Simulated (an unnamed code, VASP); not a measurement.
# ZnGa2Te4 (I-4): VASP beside the unnamed code, part 2 of 2

One calculation is typed for both programs; each brings its own data sets. How far apart do they land? The cell is taken from a series of runs on this material, whose earlier steps may have relaxed, scaled, displaced or heated it; both programs get it as it stands.

VASP 6.6.1 and the unnamed code.

So far: Starting point; VASP: relaxation of cell and atoms, r2SCAN.

## 3. The unnamed code: relaxation of cell and atoms, r2SCAN

Level of this step: the unnamed code beside VASP: Kohn-Sham DFT, plane waves, r2SCAN (unnamed code).

The unnamed code runs on its default PAW (the set named soft_2) files.

The same cell, functional, mesh and smearing now go to the unnamed code.

input.yaml reads:

```yaml
crystal:
  lattice:
    - [-3.0068658, 3.0068658, 5.9616955]
    - [3.0068658, -3.0068658, 5.9616955]
    - [3.0068658, 3.0068658, -5.9616955]
  atoms:
    - { symbol: Zn, position: [0.0, 0.0, 0.0] }
    - { symbol: Ga, position: [0.5, 0.5, 0.0] }
    - { symbol: Ga, position: [0.25, 0.75, 0.5] }
    - { symbol: Te, position: [0.39751617, 0.8943658, 0.0269762] }
    - { symbol: Te, position: [0.1056342, 0.1326104, 0.50315037] }
    - { symbol: Te, position: [0.62946003, 0.60248383, 0.49684963] }
    - { symbol: Te, position: [0.8673896, 0.37053997, 0.9730238] }
basis:
  ecutwfc: 500
  xc_grid: 2
hamiltonian:
  xc: r2scan
kpoints:
  mp_grid: { grid: [6, 6, 6] }
scf:
  occupations: { method: fermi_dirac, width: 0.01 }
  max_iter: 150
output:
  forces: true
  stress: true
relax:
  f_tol: 0.01
  max_steps: 60
  cell: {}
checkpoint:
  write: "../r2scan.run"
  compress: false
  write_wavefunctions: false
  write_every: 100000
```

On the command line:

```
> dft run input.yaml --threads 1 --pin off --max-ram 2355MiB --backend cpu --events-out ev --progress --plain --runs-dir out
```

Numbers of over 12 decimals in the logs are rounded to 6 here.

The program printed:

```text
Engine: dft, aarch64-unknown-linux-gnu
Pseudopotentials: kind: paw
Pseudopotential: Zn, paw, valence charge 12, recommended cutoff 500 eV (meta_gga), Zn.paw
Pseudopotential: Ga, paw, valence charge 13, recommended cutoff 500 eV (meta_gga), Ga.paw
Pseudopotential: Te, paw, valence charge 16, recommended cutoff 500 eV (meta_gga), Te.paw
Functional definition: r2SCAN
  parameter k0 = 0.174
  parameter k1 = 0.065
  parameter a1 = 4.9479
  exchange = r2scan_x(k0 = k0, k1 = k1, a1 = a1)
  correlation = r2scan_c
Crystal: 7 atoms, lattice volume = 215.605 Å³
Basis set: ecut = 500 eV, 5485 PW (Γ), exchange–correlation on 108×108×108 points (8 copies of the dense FFT grid, shifted against one another)
Bands: 62, of which v1, the nominal top of the filled ones, is band 51 counted from 1 (50 counted from 0)
Symmetry: 4 space group operations
Space group: I-4 (ITA 82), of the structure as read, at distance tolerance 6.0e-5 Å
k-points: 36 of 216 (time reversal used)
Non-local potential: Zn, projectors of the file, l = 0: 2, l = 1: 2, l = 2: 3, l = 3: 1
Non-local potential: Ga, projectors of the file, l = 0: 2, l = 1: 2, l = 2: 3, l = 3: 1
Non-local potential: Te, projectors of the file, l = 0: 2, l = 1: 2, l = 2: 2, l = 3: 2
PAW form: soft (Blöchl's): semilocal exchange-correlation on the pseudo side does not see the compensation charge
PAW frozen core: Zn, regenerated for the run's functional (the file was generated under x = pbe(κ = 0.804, μ = 0.219515), c = pbe(β = 0.066725))
PAW frozen core: Ga, regenerated for the run's functional (the file was generated under x = pbe(κ = 0.804, μ = 0.219515), c = pbe(β = 0.066725))
PAW frozen core: Te, regenerated for the run's functional (the file was generated under x = pbe(κ = 0.804, μ = 0.219515), c = pbe(β = 0.066725))
PAW one-centre angular grid: Zn, 590 points (default); XC on 261 of its mesh's 2673 points in the sphere
PAW one-centre angular grid: Ga, 590 points (default); XC on 160 Gauss nodes
PAW one-centre angular grid: Te, 590 points (default); XC on 160 Gauss nodes
Initial density: superposition of atomic densities (neutral atoms: chi_scale 0, normalization atom), corrected by the library's trained network
Initial wavefunctions: pseudopotential atomic-orbital guess
Functional: x = r2scan, c = r2scan; τ floored in thin density (d = 2e-4 eV/Å³)
SCF iter   1: F=—  HF=-38888.782374 eV  |F-HF|=—  |Δ(HF+E_count)|=         —  Δρ=8.14e-3  dr2=6.24e-2  dr2_τ=9.05e-3  ethr=1.77e-3  ⟨swp⟩=6.2  Hψ=8673  notcnv=0  defer=17
preconditioner: auto → Resta (q_TF=auto, 2.408 Å⁻¹)  ε∞=3.3  [insulator: Δε(μ)=1.460 eV  Ē_g=13.132 eV  σ=0.010 eV  W_gap=1.00  n_scr=60 (ndim 8)  ℏωp=19.9 eV  f_vac=0.073  D(μ)=0.00/eV (n_scr^D=0)  ε∞_Penn≈3.3]
SCF iter   2: F=—  HF=-38888.795057 eV  |F-HF|=—  |Δ(HF+E_count)|=   1.27e-2  Δρ=1.78e-3  dr2=6.22e-3  dr2_τ=2.52e-4  ethr=6.12e-5  ⟨swp⟩=3.0  Hψ=4139  notcnv=0  defer=153
SCF iter   3: F=—  HF=-38888.793301 eV  |F-HF|=—  |Δ(HF+E_count)|=   1.76e-3  Δρ=1.81e-3  dr2=3.68e-3  dr2_τ=2.78e-5  ethr=6.10e-6  ⟨swp⟩=2.2  Hψ=3445  notcnv=0  defer=81
automatic band count: iteration 3 solves 60 bands in place of 62: the levels show a gap, and the empty bands left out lie too high to hold charge; the band table lists the bands solved (type scf.n_extra_bands for more)
SCF iter   4: F=—  HF=-38888.793855 eV  |F-HF|=—  |Δ(HF+E_count)|=   5.54e-4  Δρ=6.24e-4  dr2=4.82e-4  dr2_τ=8.06e-6  ethr=3.60e-6  ⟨swp⟩=2.2  Hψ=3444  notcnv=0  defer=81
SCF iter   5: F=—  HF=-38888.793612 eV  |F-HF|=—  |Δ(HF+E_count)|=   2.43e-4  Δρ=1.54e-4  dr2=4.16e-5  dr2_τ=8.87e-7  ethr=4.73e-7  ⟨swp⟩=2.0  Hψ=3803  notcnv=0  defer=113
SCF iter   6: F=—  HF=-38888.793625 eV  |F-HF|=—  |Δ(HF+E_count)|=   1.25e-5  Δρ=5.07e-5  dr2=6.28e-6  dr2_τ=1.22e-7  ethr=4.08e-8  ⟨swp⟩=3.0  Hψ=3883  notcnv=0  defer=77
automatic band count: iteration 6 solves 59 bands in place of 60: the levels show a gap, and the empty bands left out lie too high to hold charge; the band table lists the bands solved (type scf.n_extra_bands for more)
SCF iter   7: F=—  HF=-38888.793625 eV  |F-HF|=—  |Δ(HF+E_count)|=   3.68e-7  Δρ=1.89e-5  dr2=1.16e-6  dr2_τ=5.92e-9  ethr=6.15e-9  ⟨swp⟩=2.0  Hψ=3773  notcnv=0  defer=77
SCF iter   8: F=-38888.793625 eV  HF=-38888.793626 eV  |F-HF|=4.78e-9  |Δ(HF+E_count)|=   2.42e-7  Δρ=5.67e-6  dr2=7.04e-8  dr2_τ=1.14e-9  ethr=9.80e-11  ⟨swp⟩=3.2  Hψ=8481  notcnv=0
SCF 1 converged in 8 iterations: F = -38888.793625 eV  dr2 = 7.04e-8
  greatest PAW one-centre occupation: 0.997 electrons in one spin orbital (limit 2), on the Te atom at site 5 (counted from 0), in its partial waves of l = 2
relax step   1: F+E_penalty+E_count = -38888.79362550 eV  Δ(F+E_penalty+E_count) = +0.000e0 eV  max|allowed force component| = 2.007e-3 eV/Å  Δτ_max = 0.0000 Å  P = -0.031 GPa  Ω = 215.605 Å³  (8 SCF iters, dr2 threshold 1.00e-7 eV, accepted)
[...]
relax step   2: F+E_penalty+E_count = -38888.79376056 eV  Δ(F+E_penalty+E_count) = -1.351e-4 eV  max|allowed force component| = 2.200e-3 eV/Å  Δτ_max = 0.0015 Å  P = +0.021 GPa  Ω = 215.301 Å³  energy of the carried Pulay correction = +5.244e-5 eV  (6 SCF iters, dr2 threshold 1.51e-8 eV, accepted)
[...]
relax step   3: F+E_penalty+E_count = -38888.79371155 eV  Δ(F+E_penalty+E_count) = +4.901e-5 eV  max|allowed force component| = 2.200e-3 eV/Å  Δτ_max = 0.0000 Å  P = +0.021 GPa  Ω = 215.301 Å³  stress off target by 2.40e-2 GPa  SCF on the basis re-selected at this cell (its energy is not comparable with the rows above)  (5 SCF iters)
basis re-selected at this cell: Δ(F+E_penalty+E_count) = +4.901e-5 eV, ΔP = -0.000 GPa vs the last step (what re-selecting the basis moved, of the pressure what is left beyond the Pulay correction that the steps carried, after the strain that the cell walked since its last selection, with what the two solves' SCF thresholds leave and, on support functions, any second-order correction that the steps lacked; it is no m [...]
SCF converged after 5 iterations
Free energy (F): -38888.793712 eV
Harris-Foulkes:  -38888.793712 eV  (|F-HF|=1.46e-11)
Internal energy: -38888.793712 eV  (E = F + TS)
E sigma→0 (E₀):  -38888.793712 eV
Fermi energy:    7.402367 eV
--- Per-component energies (eV) ---
  E_band       = -1336.029853
  E_kinetic    = 1079.471815
  E_local      = -11938.454756  (includes V_loc(G=0)·N_el)
  E_nonlocal   = 231.253097
  E_hartree    = 6350.430829
  E_xc         = -707.168282
  E_vxc        = -616.020027  (∫ρ·V_xc dr)
  E_paw        = -24605.428455  (= ΣΔE_a)
  E_vpaw       = -2829.454424  (= ΣTr[D̂ρ^β])
  E_aug_tail   = -0.000286  (compensation charges beyond the density's cutoff)
  E_vtau       = 36.313089  (kinetic-family band-sum trace: ∫τ·v_τ [+ j·A + Jᵃ·Aᵃ] dr)
  E_ewald      = -9298.548336
  E_core_change = -0.349337  (= ΣΔE_core)
  E_smearing   = -0.000000  (= −TS)
  E_closure    = 0.000000  (closes the sum)
  Σ components = -38888.793712   (vs F -38888.793712, Δ=0.00e0)
--- Forces (eV/Å), atoms counted from 1 ---
  atom   1  Zn    -0.00000000     0.00000000     0.00000000
  atom   2  Ga    -0.00000000     0.00000000     0.00000000
  atom   3  Ga     0.00000000     0.00000000     0.00000000
  atom   4  Te    -0.00101436    -0.00028397    -0.00219963
  atom   5  Te    -0.00028397     0.00101436     0.00219963
  atom   6  Te     0.00028397    -0.00101436     0.00219963
  atom   7  Te     0.00101436     0.00028397    -0.00219963
  max |Σ_I F_I| component: 1.55e-17 eV/Å
--- Stress (GPa, compression-positive) ---
        0.023984       0.000000      -0.000000
       -0.000000       0.023984      -0.000000
       -0.000000      -0.000000       0.014982
  P = ⅓ Tr σ = 0.0210 GPa (0.210 kbar)
--- Relaxed structure (2 steps of the walk, 2 accepted, 1 SCFs on fresh bases) ---
  F+E_penalty+E_count = -38888.79371155 eV   max|allowed force component| = 2.200e-3 eV/Å   (the final SCF, on the basis selected at the relaxed cell)
  cell:  # Å, volume = 215.3009 Å³
    - [-3.007729, 3.007729, 5.949883]
    - [3.007729, -3.007729, 5.949883]
    - [3.007729, 3.007729, -5.949883]
  atoms:
    - { symbol: Zn, position: [0, 0, 0] }
    - { symbol: Ga, position: [0.500000, 0.500000, 1.248010682599392e-19] }
    - { symbol: Ga, position: [0.250000, 0.75, 0.5] }
    - { symbol: Te, position: [0.397671, 0.894538, 0.027064] }
    - { symbol: Te, position: [0.105462, 0.132526, 0.503133] }
    - { symbol: Te, position: [0.629393, 0.602329, 0.496867] }
    - { symbol: Te, position: [0.867474, 0.370607, 0.972936] }
```

Elapsed: 3.2 min, on 1 thread of Arm Neoverse V2, shared host.

## 4. Comparison

Known differences besides the potentials themselves: VASP keeps PBE cores, the unnamed code makes them for the functional; the data sets hold 102 valence electrons in the unnamed code (on its default PAW (the set named soft_2) files) and 62 in VASP; the cutoff is 500 eV in the unnamed code and 550 eV in VASP; the unnamed code adds a Pulay correction to the stress that steers its cell, VASP none. Total energies have different zeros and are not compared.

Compared:

```tsv
quantity	unnamed code	VASP	difference
volume (Å³)	215.30	215.65	-0.16 %
edge a after relaxation, in the typed setting (Å)	7.314	7.317	-0.04 %
```

## 5. Results

```
difference in volume (relaxation of cell and atoms, r2SCAN) : -0.16 %
```

The difference in volume is -0.16 % (relaxation of cell and atoms, r2SCAN), within the 1.2 % picked in this series as the mark of a large difference, as far as the stopping tolerances let one tell. The data sets hold unlike numbers of valence electrons (102 in the unnamed code and 62 in VASP), so part of the differences may come from the potentials. How closely two codes agree says nothing of how well the functional describes the real material.

[Lines on the potential files, build, host, timing and source positions are cut from VASP's logs without a mark.]

[Logs are printed without paths, hosts, clocks, repeated set-up lines and the standing remarks that a program may print on its own settings, such as how far it seeks lower states.]

[Hosts, paths, dates, database ids (printed as entryN), source tags and the programs' standing remarks are cut or masked in the printed files.]

[VASP runs that did not converge can be left out without a line of their own.]
